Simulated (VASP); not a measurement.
# Si30P (a cell with a defect) in VASP: a series of runs

Si30P (a cell with a defect) is run at these levels: PBE; tasks: single point.

Everything below comes from runs of VASP 6.6.1. Logs are shortened: lines on timing, memory, paths and dates and some standing lists are left out, and cuts for length are marked.

### Step 1. The cell of the first run

The cell holds a defect, 31 atoms: a = 9.474 Å, b = 9.474 Å, c = 9.474 Å, α = 109.47°, β = 109.47°, γ = 109.47°.

### Step 2. Single point, PBE

INCAR reads:

```
SYSTEM = Si30P
PREC = Accurate
ENCUT = 400
EDIFF = 1E-6
ISMEAR = 0
SIGMA = 0.01
LREAL = Auto
LASPH = .True.
NELM = 120
ALGO = Normal
ISIF = 2
LWAVE = .False.
LCHARG = .False.
GGA = PE
NBANDS = 84
NELECT = 124.0
GGA_COMPAT = .False.
```

KPOINTS reads:

```
Automatic mesh
0
Gamma
  1 1 1
  0.25 0.25 0.25
```

POSCAR reads:

```
Si30P
1.0
   -5.4697269700      5.4697269700      5.4697269700
    5.4697269700     -5.4697269700      5.4697269700
    5.4697269700      5.4697269700     -5.4697269700
Si P
30 1
Direct
    0.0022494160      0.0016843878      0.2509063680
    0.0028523423      0.2511509878      0.0029722828
   -0.0025269430      0.4992912894      0.7484097009
   -0.0028353115      0.7480239696      0.4997781078
    0.2496376970     -0.0003746350     -0.0004728885
    0.2510387282      0.2502856471      0.7485700389
    0.2514138426      0.7485187665      0.2499129775
    0.5012579244     -0.0016592760      0.7495909220
    0.5055779519      0.2597492683      0.4997506961
    0.5060287867      0.4997062115      0.2597928801
    0.4997425284      0.7481091795     -0.0033060857
    0.7497985310      0.0001138538      0.4998330810
    0.7489431010      0.2507880871      0.2511204096
    0.7499396035      0.4999236598      0.0001154203
    0.7461448899      0.7397697927      0.7398156467
   -0.0000899283      0.0005101840      0.4996928970
   -0.0075249123      0.2464244155      0.2473906578
   -0.0001051265      0.4994182061      0.0007405726
    0.0003024151      0.7495902260      0.7501209215
    0.2537568249      0.0054827088      0.2529591272
    0.2539409810      0.2532207053      0.0055922233
    0.2449370607      0.4986781315      0.7528500688
    0.2462014158      0.7576135938      0.4997012268
    0.4989732028     -0.0014532714     -0.0011381432
    0.5006094293      0.2523005701      0.7465963878
    0.5008358368      0.7462711245      0.2517494241
    0.7488623667     -0.0056841153      0.7478403011
    0.7496264836      0.2496172301      0.4996926105
    0.7498852799      0.4993290141      0.2494319186
    0.7481541963      0.7474396170     -0.0060186487
    0.4939336664      0.5001048333      0.4998381359
```

Potentials or basis: VASP PAW PBE potentials, release 64 (Si, P).

On the command line:

```bash
$ cat potpaw_PBE.64/Si/POTCAR potpaw_PBE.64/P/POTCAR > POTCAR
$ mpirun -np 1 vasp_std > vasp.out
```

OUTCAR:

```text
SYSTEM = Si30P
   PREC = Accurate
   ENCUT = 400
   EDIFF = 1E-6
   ISMEAR = 0
   LREAL = Auto
   LASPH = .True.
   NELM = 120
   ISIF = 2
   GGA = PE
   NELECT = 124.0

 ion  position               nearest neighbor table
   1  0.002  0.002  0.251-  17 2.36  20 2.36  16 2.37  30 2.42
   2  0.003  0.251  0.003-  21 2.36  17 2.36  18 2.37  27 2.42
   3  0.997  0.499  0.748-  22 2.33  28 2.36  19 2.36  18 2.38
   4  0.997  0.748  0.500-  23 2.33  29 2.36  19 2.36  16 2.38
   5  0.250  1.000  1.000-  19 2.36  24 2.37  20 2.37  21 2.37
   6  0.251  0.250  0.749-  22 2.36  25 2.36  16 2.37  21 2.42
[... 8 lines left out ...]
  15  0.746  0.740  0.740-  31 2.31  19 2.35  30 2.38  27 2.38
  16  1.000  0.001  0.500-   6 2.37   1 2.37  12 2.37   4 2.38
  17  0.992  0.246  0.247-  13 2.33   1 2.36   2 2.36
  18  1.000  0.499  0.001-  14 2.37   7 2.37   2 2.37   3 2.38
  19  0.000  0.750  0.750-  15 2.35   4 2.36   3 2.36   5 2.36
  20  0.254  0.005  0.253-   1 2.36   5 2.37   9 2.38   7 2.42
  21  0.254  0.253  0.006-   2 2.36   5 2.37  10 2.38   6 2.42
  22  0.245  0.499  0.753-   3 2.33   6 2.36  11 2.36
  23  0.246  0.758  0.500-   4 2.33   7 2.36   8 2.36
  24  0.499  0.999  0.999-   5 2.37   8 2.37  11 2.37  13 2.38
  25  0.501  0.252  0.747-   6 2.36  14 2.37   9 2.38   8 2.42
  26  0.501  0.746  0.252-   7 2.36  12 2.37  10 2.38  11 2.42
  27  0.749  0.994  0.748-   8 2.36  12 2.37  15 2.38   2 2.42
  28  0.750  0.250  0.500-   9 2.35  13 2.36   3 2.36  12 2.36
  29  0.750  0.499  0.249-  10 2.35   4 2.36  13 2.36  14 2.36
  30  0.748  0.747  0.994-  11 2.36  14 2.37  15 2.38   1 2.42
  31  0.494  0.500  0.500-  10 2.31  15 2.31   9 2.32

  LATTYP: Found a body centered cubic cell.
 ALAT       =    10.9394539400

  Lattice vectors:

 A1 = (  -5.4697269700,   5.4697269700,   5.4697269700)
 A2 = (   5.4697269700,  -5.4697269700,   5.4697269700)
 A3 = (   5.4697269700,   5.4697269700,  -5.4697269700)

Analysis of symmetry for initial positions (statically):
=====================================================================
 Subroutine PRICEL returns:
 Original cell was already a primitive cell.

 Routine SETGRP: Setting up the symmetry group for a
 body centered cubic supercell.

 Subroutine GETGRP returns: Found  1 space group operations
 (whereof  1 operations were pure point group operations)
 out of a pool of 48 trial point group operations.

The static configuration has the point symmetry C_1 .

Analysis of symmetry for dynamics (positions and initial velocities):
=====================================================================
[... 150 lines left out ...]
   ISIF   =      2    stress and relaxation
   ISYM   =      2    0-nonsym 1-usesym 2-fastsym
   POTIM  = 0.5000    time-step for ionic-motion
   TEBEG  =    0.0;   TEEND  =   0.0 temperature during run
   PSTRESS=    0.0 pullay stress
   NELECT =     124.0000    total number of electrons
   NUPDOWN=      -1.0000    fix difference up-down
   EMIN   =  10.00;   EMAX   =-10.00  energy-range for DOS
   EFERMI =   0.00;   METHOD = LEGACY
   ISMEAR =     0;   SIGMA  =   0.01  broadening in eV -4-tet -1-fermi 0-gaus
   EFERMI_NEDOS =   21; number of points for ismear=-14 and -15
   IALGO  =     38    algorithm
   IMIX   =      4    mixing-type and parameters
     AMIX     =   0.40;   BMIX     =  1.00
     AMIX_MAG =   1.60;   BMIX_MAG =  1.00
  volume/ion in A,a.u.               =      21.12       142.49
  Fermi-wavevector in a.u.,A,eV,Ry     =   0.940221  1.776759 12.027750  0.884015
  Thomas-Fermi vector in A             =   2.067611
   LORBIT       =      0    0 simple, 1 ext, 2 COOP (PROOUT), +10 PAW based schemes
   GGA     = PE    functional components
   LHFCALC =     F    Hartree Fock is set to
   AEXX    =    0.0000 exact exchange contribution
   IVDW    =     0    specifies the selected vdW correction
   LEPSILON=     F    determine dielectric tensor
   LRPA    =     F    only Hartree local field effects (RPA)
 non-spin polarized calculation
 Gauss-broadening in eV      SIGMA  =   0.01
  energy-cutoff  :      400.00
  volume of cell :      654.57
 maximum number of plane-waves:     11872
 NGX is ok and might be reduce to    64
   NGX = 31   NGY = 31   NGZ = 31

 number of electron     123.9999993 magnetization

 Free energy of the ion-electron system (eV)
  ---------------------------------------------------
  ext. energy  EPLUGINS =         0.00000000
  ---------------------------------------------------
  free energy    TOTEN  =      -168.86133531 eV

  energy without entropy =     -168.86133531  energy(sigma->0) =     -168.86133531

 E-fermi :   5.2615     XC(G=0):  -9.1544

 val. band max:        5.2026451879   @ k =   0.2500   0.2500   0.2500
 cond. band min:       5.8251107414   @ k =   0.2500   0.2500   0.2500
 fundamental gap:      0.6224655535
 Fermi energy:         5.2614977798

 k-point     1 :       0.2500    0.2500    0.2500
  band No.  band energies     occupation
      1      -6.2698      2.00000
      2      -5.6867      2.00000
      3      -5.6823      2.00000
      4      -5.5440      2.00000
      5      -4.7024      2.00000
      6      -3.8787      2.00000
[... 66 lines left out ...]
     73       7.0626      0.00000
     74       7.0858      0.00000
 [bands above 74 left out]

------------------------ aborting loop because EDIFF is reached ----------------------------------------

  FORCE on cell =-STRESS in cart. coord.  units (eV):
  Direction    XX          YY          ZZ          XY          YZ          ZX
  --------------------------------------------------------------------------------------
  -------------------------------------------------------------------------------------
  Total      -12.1150002    -12.0794337    -11.7657186     -4.5498815      4.4243079     -4.4496512
  in kB      -29.6535759    -29.5665206    -28.7986482    -11.1366285     10.8292652    -10.8912974
  external PRESSURE =     -29.3395816 kB  Pullay stress =       0.0000000 kB

 VOLUME and BASIS-vectors are now :
 -----------------------------------------------------------------------------
  energy-cutoff  :      400.00
  volume of cell :      654.57
      direct lattice vectors                 reciprocal lattice vectors
    -5.469726970  5.469726970  5.469726970     0.000000000  0.091412241  0.091412241
     5.469726970 -5.469726970  5.469726970     0.091412241  0.000000000  0.091412241
     5.469726970  5.469726970 -5.469726970     0.091412241  0.091412241  0.000000000

 POSITION                                       TOTAL-FORCE (eV/Angst)
 -----------------------------------------------------------------------------------
      1.36930      1.37548     -1.35087        -0.003404      0.007251     -0.002958
      1.37438     -1.34187      1.37307        -0.003822     -0.008579      0.003669
      1.36868      6.81851      4.09330         0.002347     -0.003080      0.000930
      1.37092      4.09638      6.81206         0.005635     -0.007014      0.008707
      9.56937      1.36491      1.36599        -0.010358     -0.003947     -0.002978
      4.09035      4.09859     -1.35237        -0.006842      0.009884     -0.001798
[... 23 lines left out ...]
      5.43290      5.44072      2.74368         0.003302     -0.002657      0.002859
      2.76773      2.70022      2.70314        -0.011271      0.011201      0.001671
 -----------------------------------------------------------------------------------
    total drift:                               -0.006698     -0.002108     -0.003871

  FREE ENERGIE OF THE ION-ELECTRON SYSTEM (eV)
  ---------------------------------------------------
  free  energy   TOTEN  =      -168.8613353149 eV

  energy  without entropy=     -168.8613353149  energy(sigma->0) =     -168.86133531
```

stdout:

```text
POSCAR found type information on POSCAR SiP
 POSCAR found :  2 types and      31 ions
 scaLAPACK will be used
 LDA part: xc-table for (Slater+PW92), standard interpolation
 POSCAR, INCAR and KPOINTS ok, starting setup
 FFT: planning ... GRIDC
 FFT: planning ... GRID_SOFT
 FFT: planning ... GRID
 WAVECAR not read
 entering main loop
 the old and the new charge density differ
 old charge density:   125.00000 new  124.00000
    0.188E+01
```

It took 1.9 min on 1 thread of Intel Xeon 8481C, shared host; peak memory 0.52 GiB.

Results:

```
Free energy   : -168.8613 eV
Largest force : 0.024 eV/Å
```

Forces in eV/Å, atoms in the order of the input:
```
Si  -0.003  0.007 -0.003
Si  -0.004 -0.009  0.004
Si   0.002 -0.003  0.001
Si   0.006 -0.007  0.009
Si  -0.010 -0.004 -0.003
Si  -0.007  0.010 -0.002
Si  -0.006 -0.011  0.011
Si   0.011  0.005  0.006
Si   0.008 -0.005  0.014
Si   0.006  0.006 -0.002
Si   0.005  0.009  0.004
Si  -0.004 -0.002  0.005
Si   0.002 -0.002 -0.001
Si   0.001  0.003 -0.002
Si  -0.007 -0.005 -0.007
Si  -0.002  0.002 -0.001
Si  -0.006 -0.010 -0.002
Si  -0.004  0.005  0.003
Si   0.001 -0.002  0.000
Si   0.007  0.004 -0.006
Si   0.003 -0.003  0.000
Si   0.011 -0.002  0.001
Si  -0.007  0.009 -0.022
Si  -0.005  0.002  0.006
Si  -0.005 -0.006 -0.004
Si   0.001 -0.005 -0.005
Si   0.006  0.004 -0.002
Si   0.004 -0.002 -0.003
Si   0.002  0.004 -0.004
Si   0.003 -0.003  0.003
P   -0.011  0.011  0.002
```

Levels at points of the mesh, in eV from the Fermi level:
```csv
k point,band 59,band 60,band 61,band 62,band 63,band 64,band 65,band 66
"(0.25, 0.25, 0.25)",-0.71,-0.71,-0.66,-0.06,0.56,0.56,1.42,1.59
```

Caveat: the k points lie up to 0.81 Å⁻¹ apart, too coarse for converged energies, forces and pressures; the cell carries a net charge on a neutralising background, which shifts energy and pressure; the cell is charged against a uniform background, so pressure and absolute levels hang on convention.

### Step 3. Single point, PBE

INCAR reads:

```
ALGO     = Normal         # electronic algorithm
EDIFF    = 1E-6           # SCF threshold, eV
ENCUT    = 400            # plane-wave cutoff, eV
GGA      = PE             # functional
GGA_COMPAT= False        
ISIF     = 2              # what is computed and relaxed
ISMEAR   = 0              # smearing method
LASPH    = True           # aspherical terms in the spheres
LCHARG   = True           # write CHGCAR
LELF     = True           # ELF
LREAL    = Auto         
LVHAR    = True         
LWAVE    = False          # write WAVECAR
NBANDS   = 84             # bands
NELECT   = 124.0        
NELM     = 120            # most SCF steps
PREC     = Accurate       # precision mode
SIGMA    = 0.01           # smearing width, eV
```

KPOINTS is that of step 2.

Edit POSCAR of step 2 so:

```diff
@@ -2,5 +2,5 @@
 1.0
-   -5.4697269700      5.4697269700      5.4697269700
-    5.4697269700     -5.4697269700      5.4697269700
-    5.4697269700      5.4697269700     -5.4697269700
+   -5.4697269702      5.4697269702      5.4697269702
+    5.4697269702     -5.4697269702      5.4697269702
+    5.4697269702      5.4697269702     -5.4697269702
 Si P
```

Potentials or basis: VASP PAW PBE potentials, release 64 (Si, P).

On the command line:

```bash
$ cat potpaw_PBE.64/Si/POTCAR potpaw_PBE.64/P/POTCAR > POTCAR
$ mpirun -np 1 vasp_std > vasp.out
```

OUTCAR:

```text
EDIFF = 1E-6
   ENCUT = 400
   GGA = PE
   ISIF = 2
   ISMEAR = 0
   LASPH = True
   LREAL = Auto
   NELECT = 124.0
   NELM = 120
   PREC = Accurate

 ion  position               nearest neighbor table
   1  0.002  0.002  0.251-  17 2.36  20 2.36  16 2.37  30 2.42
   2  0.003  0.251  0.003-  21 2.36  17 2.36  18 2.37  27 2.42
   3  0.997  0.499  0.748-  22 2.33  28 2.36  19 2.36  18 2.38
   4  0.997  0.748  0.500-  23 2.33  29 2.36  19 2.36  16 2.38
   5  0.250  1.000  1.000-  19 2.36  24 2.37  20 2.37  21 2.37
   6  0.251  0.250  0.749-  22 2.36  25 2.36  16 2.37  21 2.42
[... 8 lines left out ...]
  15  0.746  0.740  0.740-  31 2.31  19 2.35  30 2.38  27 2.38
  16  1.000  0.001  0.500-   6 2.37   1 2.37  12 2.37   4 2.38
  17  0.992  0.246  0.247-  13 2.33   1 2.36   2 2.36
  18  1.000  0.499  0.001-  14 2.37   7 2.37   2 2.37   3 2.38
  19  0.000  0.750  0.750-  15 2.35   4 2.36   3 2.36   5 2.36
  20  0.254  0.005  0.253-   1 2.36   5 2.37   9 2.38   7 2.42
  21  0.254  0.253  0.006-   2 2.36   5 2.37  10 2.38   6 2.42
  22  0.245  0.499  0.753-   3 2.33   6 2.36  11 2.36
[... 233 lines left out ...]
 Fermi energy:         5.2614977788

 k-point     1 :       0.2500    0.2500    0.2500
  band No.  band energies     occupation
      1      -6.2698      2.00000
      2      -5.6867      2.00000
      3      -5.6823      2.00000
      4      -5.5440      2.00000
      5      -4.7024      2.00000
      6      -3.8787      2.00000
[... 66 lines left out ...]
     73       7.0626      0.00000
     74       7.0858      0.00000
 [bands above 74 left out]

------------------------ aborting loop because EDIFF is reached ----------------------------------------

  FORCE on cell =-STRESS in cart. coord.  units (eV):
  Direction    XX          YY          ZZ          XY          YZ          ZX
  --------------------------------------------------------------------------------------
  -------------------------------------------------------------------------------------
  Total      -12.1150002    -12.0794337    -11.7657186     -4.5498815      4.4243079     -4.4496512
  in kB      -29.6535759    -29.5665207    -28.7986483    -11.1366285     10.8292651    -10.8912974
  external PRESSURE =     -29.3395816 kB  Pullay stress =       0.0000000 kB

 VOLUME and BASIS-vectors are now :
 -----------------------------------------------------------------------------
  energy-cutoff  :      400.00
  volume of cell :      654.57
      direct lattice vectors                 reciprocal lattice vectors
    -5.469726970  5.469726970  5.469726970     0.000000000  0.091412241  0.091412241
     5.469726970 -5.469726970  5.469726970     0.091412241  0.000000000  0.091412241
     5.469726970  5.469726970 -5.469726970     0.091412241  0.091412241  0.000000000

 POSITION                                       TOTAL-FORCE (eV/Angst)
 -----------------------------------------------------------------------------------
      1.36930      1.37548     -1.35087        -0.003404      0.007251     -0.002958
      1.37438     -1.34187      1.37307        -0.003822     -0.008579      0.003669
      1.36868      6.81851      4.09330         0.002347     -0.003080      0.000930
      1.37092      4.09638      6.81206         0.005635     -0.007014      0.008707
      9.56937      1.36491      1.36599        -0.010358     -0.003947     -0.002978
      4.09035      4.09859     -1.35237        -0.006842      0.009884     -0.001798
[... 23 lines left out ...]
      5.43290      5.44072      2.74368         0.003302     -0.002657      0.002859
      2.76773      2.70022      2.70314        -0.011271      0.011201      0.001671
 -----------------------------------------------------------------------------------
    total drift:                               -0.006698     -0.002108     -0.003871

  FREE ENERGIE OF THE ION-ELECTRON SYSTEM (eV)
  ---------------------------------------------------
  free  energy   TOTEN  =      -168.8613353135 eV

  energy  without entropy=     -168.8613353135  energy(sigma->0) =     -168.86133531
```

OSZICAR:

```text
N       E                     dE             d eps       ncg     rms          rms(c)
DAV:   1     0.269020371913E+03    0.26902E+03   -0.40661E+04   168   0.992E+02
DAV:   2    -0.142794378818E+03   -0.41181E+03   -0.38914E+03   204   0.162E+02
DAV:   3    -0.170812810152E+03   -0.28018E+02   -0.27372E+02   208   0.383E+01
DAV:   4    -0.171499850332E+03   -0.68704E+00   -0.68291E+00   192   0.730E+00
DAV:   5    -0.171521095198E+03   -0.21245E-01   -0.21224E-01   208   0.127E+00    0.188E+01
DAV:   6    -0.169649436236E+03    0.18717E+01   -0.13413E+00   200   0.269E+00    0.113E+01
DAV:   7    -0.168847515709E+03    0.80192E+00   -0.24284E+00   200   0.358E+00    0.113E+00
DAV:   8    -0.168852201541E+03   -0.46858E-02   -0.21842E-01   192   0.126E+00    0.647E-01
DAV:   9    -0.168858295495E+03   -0.60940E-02   -0.22852E-02   192   0.399E-01    0.306E-01
DAV:  10    -0.168860098610E+03   -0.18031E-02   -0.27672E-03   192   0.133E-01    0.158E-01
DAV:  11    -0.168861204620E+03   -0.11060E-02   -0.10483E-03   192   0.921E-02    0.462E-02
DAV:  12    -0.168861315438E+03   -0.11082E-03   -0.11543E-04   200   0.307E-02    0.219E-02
DAV:  13    -0.168861333253E+03   -0.17816E-04   -0.30058E-05   192   0.154E-02    0.506E-03
DAV:  14    -0.168861334669E+03   -0.14154E-05   -0.15993E-06   128   0.385E-03    0.236E-03
DAV:  15    -0.168861335314E+03   -0.64476E-06   -0.96779E-07   128   0.272E-03
   1 F= -.16886134E+03 E0= -.16886134E+03  d E =-.511778E-17
```

stdout:

```text
POSCAR found type information on POSCAR SiP
 POSCAR found :  2 types and      31 ions
 scaLAPACK will be used
 LDA part: xc-table for (Slater+PW92), standard interpolation
 POSCAR, INCAR and KPOINTS ok, starting setup
 FFT: planning ... GRIDC
 FFT: planning ... GRID_SOFT
 FFT: planning ... GRID
 WAVECAR not read
 entering main loop
 the old and the new charge density differ
 old charge density:   125.00000 new  124.00000
    0.188E+01
```

Run time: 1.8 min. Hardware: 1 thread of Intel Xeon 8481C, shared host; peak memory 0.52 GiB.

Results:

```yaml
Free_energy: -168.8613 eV
Largest_force: 0.024 eV/Å
```

Forces on the atoms (eV/Å):
```
Si  -0.003  0.007 -0.003
Si  -0.004 -0.009  0.004
Si   0.002 -0.003  0.001
Si   0.006 -0.007  0.009
Si  -0.010 -0.004 -0.003
Si  -0.007  0.010 -0.002
Si  -0.006 -0.011  0.011
Si   0.011  0.005  0.006
Si   0.008 -0.005  0.014
Si   0.006  0.006 -0.002
Si   0.005  0.009  0.004
Si  -0.004 -0.002  0.005
Si   0.002 -0.002 -0.001
Si   0.001  0.003 -0.002
Si  -0.007 -0.005 -0.007
Si  -0.002  0.002 -0.001
Si  -0.006 -0.010 -0.002
Si  -0.004  0.005  0.003
Si   0.001 -0.002  0.000
Si   0.007  0.004 -0.006
Si   0.003 -0.003  0.000
Si   0.011 -0.002  0.001
Si  -0.007  0.009 -0.022
Si  -0.005  0.002  0.006
Si  -0.005 -0.006 -0.004
Si   0.001 -0.005 -0.005
Si   0.006  0.004 -0.002
Si   0.004 -0.002 -0.003
Si   0.002  0.004 -0.004
Si   0.003 -0.003  0.003
P   -0.011  0.011  0.002
```

Levels at points of the mesh, in eV from the Fermi level:
| k point | band 58 | band 59 | band 60 | band 61 | band 62 | band 63 | band 64 | band 65 | band 66 | band 67 |
| --- | --- | --- | --- | --- | --- | --- | --- | --- | --- | --- |
| (0.25, 0.25, 0.25) | -0.76 | -0.71 | -0.71 | -0.66 | -0.06 | 0.56 | 0.56 | 1.42 | 1.59 | 1.59 |

Caveat: the k points lie up to 0.81 Å⁻¹ apart, too coarse for converged energies, forces and pressures; the cell carries a net charge on a neutralising background, which shifts energy and pressure; the cell is charged against a uniform background, so pressure and absolute levels hang on convention.

(Continued in part 2 of 2.)
